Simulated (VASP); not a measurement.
# Li3Cu4C4O12 (a cell with a defect) in VASP: a series of runs, part 2 of 2

VASP 6.6.1.

### Step 3. Single point, PBEsol

This run uses another cell than the first one, of 12.57 Å³/atom.

INCAR

```
SYSTEM = Li3Cu4C4O12
ALGO = Normal ; EDIFF = 1E-6
ENCUT = 520 ; GGA = PS
ISIF = 2 ; ISMEAR = -1
LASPH = .TRUE. ; LCHARG = .FALSE.
LREAL = Auto ; LWAVE = .FALSE.
NBANDS = 88 ; NELM = 100
PREC = Accurate ; SIGMA = 0.05
```

KPOINTS

```
k-points
0
G
  2 2 1
  0 0 0
```

POSCAR

```
Li3Cu4C4O12
1.0
   -5.3925560000      0.0000000000      0.0000000000
    0.0000000000     -6.1216250000      0.0000000000
    0.0000000000      0.0000000000      8.7583440000
Li Cu C O
3 4 4 12
Direct
    0.0883254620      0.2356563821      0.3531603691
    0.0798137284      0.7687174566      0.6045663427
    0.5148208011      0.2996916668      0.6328136917
    0.2289637790      0.2569089090     -0.0064053205
    0.2314301418      0.7673452719     -0.0053092228
    0.7569508782      0.7485757458      0.0025575611
    0.7788885271      0.2682947747      0.0137468910
    0.0399439524      0.7395421967      0.2694687489
   -0.0338058613      0.2577420211      0.7208211963
    0.5165268567      0.2577910277      0.2845058381
    0.4872457514      0.7921099381      0.7158887571
    0.8229863538      0.7374839197      0.2084526481
   -0.0068427662      0.7279439691      0.4161174761
    0.2350647819      0.7472689033      0.1964869158
    0.1764654832      0.2308864068      0.7777611841
   -0.0389982042      0.2859861556      0.5768213717
    0.7802607891      0.2529393748      0.8083719936
    0.3163249487      0.2473362873      0.1991015653
    0.4892299681      0.2484307680      0.4277749310
    0.7189911426      0.2772793172      0.2134650112
    0.6804936286      0.7890878647      0.8096165211
    0.4666989086      0.7688154697      0.5773465852
    0.2516617352      0.8179854205      0.7854795381
```

Potentials or basis: VASP PAW PBE potentials, release 64 (Li_sv, Cu, C, O).

Command:

```console
$ cat potpaw_PBE.64/Li_sv/POTCAR potpaw_PBE.64/Cu/POTCAR potpaw_PBE.64/C/POTCAR potpaw_PBE.64/O/POTCAR > POTCAR
$ mpirun -np 1 vasp_std > vasp.out
```

It took 8.7 min on 1 thread of Intel Xeon 8259CL, shared host; peak memory 0.39 GiB.

The run converged. Its results:

| Quantity | Value |
| --- | --- |
| Free energy | -150.2532 eV |
| Largest force | 6.096 eV/Å |
| Band gap on the k mesh | zero (an odd number of electrons rules out a gap without spin polarisation) |

Forces on the atoms (eV/Å):
```
Li   0.782 -0.212  1.021
Li   0.084  0.043  0.136
Li   0.011  0.093 -0.060
Cu  -0.819  0.361 -0.434
Cu  -0.290 -0.417 -1.531
Cu  -0.022 -0.064  1.506
Cu   0.792  0.009 -0.370
C    4.243  0.467  4.351
C   -0.944 -0.434 -3.085
C    1.261  0.048  0.758
C    2.225  0.233  2.675
O    1.617 -0.185 -3.289
O   -2.567 -0.238 -1.705
O   -2.847  0.012 -0.066
O   -4.161 -0.517  2.786
O    1.283  0.190  0.257
O    3.121 -0.433  0.314
O    1.542  0.052 -0.657
O    0.111 -0.052 -1.201
O   -2.883  0.059  0.738
O    0.569  0.098 -2.872
O   -1.541  0.013 -0.401
O   -1.568  0.874  1.130
```

Levels at points of the mesh, in eV from the Fermi level:
```csv
k point,band 66,band 67,band 68,band 69,band 70,band 71,band 72,band 73,band 74,band 75
"(0.00, 0.00, 0.00)",-0.86,-0.70,-0.58,-0.44,-0.15,0.23,2.10,2.52,3.06,4.48
"(0.50, 0.00, 0.00)",-1.03,-0.93,-0.88,-0.78,-0.45,-0.18,2.67,3.14,3.60,4.16
"(0.00, 0.50, 0.00)",-0.87,-0.83,-0.59,-0.47,-0.06,0.05,2.41,2.87,3.63,3.85
"(0.50, 0.50, 0.00)",-1.10,-1.02,-0.90,-0.86,-0.71,-0.51,2.74,3.30,3.39,3.67
```

Caveat: the k points lie up to 0.72 Å⁻¹ apart, too coarse for converged energies and pressures of a metal; the cutoff is under 1.25 times the usual one of these potentials, so pressure, stress and relaxed cells hold a basis-set (Pulay) error; the PAW data sets were made with another functional, which shifts forces and pressure a little; an odd number of electrons without spin polarisation forces a metal; a magnetic or distorted state may lie lower; semilocal functionals often make such compounds metallic where correlation or magnetic order opens a gap, which also shifts bond lengths.

### Step 4. Single point, PBEsol

This run uses another cell than the first one, of 12.65 Å³/atom.

INCAR

```
PREC = Accurate
ENCUT = 520
EDIFF = 1E-7
ISMEAR = -1
SIGMA = 0.05
LREAL = Auto
LASPH = True
NELM = 100
ALGO = Normal
ISIF = 2
LWAVE = False
LCHARG = True
GGA = PS
LELF = True
LVHAR = True
NBANDS = 88
```

KPOINTS

```
regular mesh
0
Gamma
  2 2 1
```

POSCAR

```
Li3Cu4C4O12
1.0
   -5.3549800000      0.0000000000      0.0000000000
    0.0000000000     -6.0339380000      0.0000000000
    0.0000000000      0.0000000000      9.0077850000
Li Cu C O
3 4 4 12
Direct
    0.0215313596      0.1967371889      0.3523285691
    0.1552200008      0.7544989690      0.5724492758
    0.5557630467      0.3450814377      0.6315870106
    0.2288150469      0.2619019287     -0.0146206864
    0.2492446284      0.7654039534     -0.0102577937
    0.7487983148      0.7632494732     -0.0111681174
    0.7806191620      0.2913354430      0.0097804288
    0.0325304670      0.7424670257      0.2602970653
   -0.0095798677      0.2823197719      0.7165912597
    0.4970139945      0.2271816515      0.2741628491
    0.4625414101      0.8154210401      0.7382725054
    0.8313009572      0.7580455749      0.1860945837
    0.0366201181      0.7253471945      0.3954024213
    0.2422791495      0.7154034397      0.1805660326
    0.2056216830      0.2806459065      0.7725428615
   -0.0569189801      0.2599463236      0.5742366187
    0.7883502833      0.3159462361      0.8040378406
    0.3080497033      0.2028028793      0.1891363970
    0.4587131978      0.2602280633      0.3991769342
    0.7207123089      0.2372414168      0.2188995408
    0.6739334227      0.8239395234      0.8160163681
    0.4730176397      0.7938099463      0.6017350547
    0.2464808459      0.8311818915      0.7974657477
```

Command:

```console
$ cat potpaw_PBE.64/Li_sv/POTCAR potpaw_PBE.64/Cu/POTCAR potpaw_PBE.64/C/POTCAR potpaw_PBE.64/O/POTCAR > POTCAR
$ mpirun -np 1 vasp_std > vasp.out
```

Run time: 6.9 min. Hardware: 1 thread of Intel Xeon 8259CL, shared host; peak memory 0.39 GiB.

The run converged. Its results:

| Item | Value |
| --- | --- |
| Free energy | -150.5013 eV |
| Largest force | 8.677 eV/Å |
| Band gap on the k mesh | zero (an odd number of electrons rules out a gap without spin polarisation) |

Forces in eV/Å, atoms in the order of the input:
```
Li  -0.012 -0.330  0.234
Li   1.028 -0.043  0.069
Li   0.002  0.326 -0.630
Cu  -1.165  0.268  0.451
Cu   0.602 -0.153  0.383
Cu  -1.108  0.334  4.310
Cu   0.886  0.259  0.732
C   -1.709  1.460 -2.642
C    3.003  0.022 -2.336
C   -1.665 -0.504 -5.435
C   -2.432 -0.025  0.061
O    1.991 -0.323 -0.829
O    0.168 -0.452  1.466
O   -0.058  0.009  1.573
O   -1.897 -0.253  1.003
O   -0.523 -0.346  2.478
O   -0.690  0.168 -0.394
O    2.977  0.478 -3.017
O    1.100 -0.797  8.571
O   -2.076 -0.077 -1.715
O    1.567 -0.470 -3.758
O   -1.267  0.236 -1.280
O    1.278  0.211  0.705
```

Levels at points of the mesh, in eV from the Fermi level:
| k point | band 68 | band 69 | band 70 | band 71 | band 72 | band 73 |
| --- | --- | --- | --- | --- | --- | --- |
| (0.00, 0.00, 0.00) | -0.68 | -0.49 | -0.13 | 0.21 | 2.20 | 2.59 |
| (0.50, 0.00, 0.00) | -0.82 | -0.77 | -0.37 | -0.33 | 2.71 | 2.96 |
| (0.00, 0.50, 0.00) | -0.66 | -0.58 | -0.06 | 0.05 | 2.30 | 3.17 |
| (0.50, 0.50, 0.00) | -0.89 | -0.83 | -0.71 | -0.63 | 2.69 | 3.01 |

Caveat: the k points lie up to 0.70 Å⁻¹ apart, too coarse for converged energies and pressures of a metal; the cutoff is under 1.25 times the usual one of these potentials, so pressure, stress and relaxed cells hold a basis-set (Pulay) error; the PAW data sets were made with another functional, which shifts forces and pressure a little; an odd number of electrons without spin polarisation forces a metal; a magnetic or distorted state may lie lower; semilocal functionals often make such compounds metallic where correlation or magnetic order opens a gap, which also shifts bond lengths. With open d or f shells a metallic result of PBEsol can be an artefact of self-interaction; +U or a hybrid may open a gap.

### Step 5. Summary

| cell | gap on the mesh (eV) | largest force (eV/Å) |
| --- | --- | --- |
| a = 5.277, b = 5.876, c = 9.119 Å, 23 atoms, atomic positions A | none | 4.30 |
| a = 5.393, b = 6.122, c = 8.758 Å, 23 atoms, atomic positions B | none | 6.10 |
| a = 5.355, b = 6.034, c = 9.008 Å, 23 atoms, atomic positions C | none | 8.68 |

Alike in all rows: task single point; level PBEsol; potentials or basis VASP PAW PBE potentials, release 64 (Li_sv, Cu, C, O); no spin polarisation; k mesh 2 × 2 × 1; cutoff (eV) 520; smearing fermi-dirac 0.05 eV.

Caveats: all runs use coarse meshes; the cutoff is under 1.25 times the usual one of these potentials, so pressure, stress and relaxed cells hold a basis-set (Pulay) error; the PAW data sets were made with another functional, which shifts forces and pressure a little; an odd number of electrons without spin polarisation forces a metal; a magnetic or distorted state may lie lower; semilocal functionals often make such compounds metallic where correlation or magnetic order opens a gap, which also shifts bond lengths.

Absolute energies hang on the potentials; compare differences alone.
